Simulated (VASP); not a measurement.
Wanted: the native input for a VASP 6.6.1 run.

```yaml
Task: single point
Functional: PBEsol
Potentials_or_basis: VASP PAW PBE potentials, release 64 (Y_sv, Zn)
Cutoff: 520 eV
k_mesh: 10 × 10 × 10
Occupations: gaussian, width 0.15 eV
Spin: no spin polarisation
Dipole_correction: no
Further_INCAR_settings: ALGO = Normal; EDIFF = 1e-06; NBANDS = 18
```

The structure of YZn lies in POSCAR:

```
YZn
1.0
    0.0000000000      2.9629870000      2.9629870000
    2.9629870000      0.0000000000      2.9629870000
    2.9629870000      2.9629870000      0.0000000000
Y Zn
1 1
Direct
    0.0000000000      0.0000000000      0.0000000000
    0.5000000000      0.5000000000      0.5000000000
```

These files were run (other wordings do the same):

INCAR

```
PREC     = Accurate       # precision mode
ENCUT    = 520            # plane-wave cutoff, eV
EDIFF    = 1E-6           # SCF threshold, eV
ISMEAR   = 0              # smearing method
SIGMA    = 0.15           # smearing width, eV
LREAL    = False          # projectors in reciprocal space
LASPH    = True           # aspherical terms in the spheres
NELM     = 100            # most SCF steps
ALGO     = Normal         # electronic algorithm
ISIF     = 2              # what is computed and relaxed
LWAVE    = False          # write WAVECAR
LCHARG   = False          # write CHGCAR
GGA      = PS             # functional
NBANDS   = 18             # bands
```

KPOINTS

```
regular mesh
0
Gamma
  10 10 10
```

Potentials or basis: VASP PAW PBE potentials, release 64 (Y_sv, Zn).

Run with:

```sh
$ cat potpaw_PBE.64/Y_sv/POTCAR potpaw_PBE.64/Zn/POTCAR > POTCAR
$ mpirun -np 1 vasp_std > vasp.out
```

Results of the run:

```yaml
Pressure: -2.5 GPa
```

Caveat: the PAW data sets were made with another functional, which shifts forces and pressure a little.

Wall time 99 s on 1 thread of AMD EPYC 7R13 (shared host), peak memory 0.19 GiB.
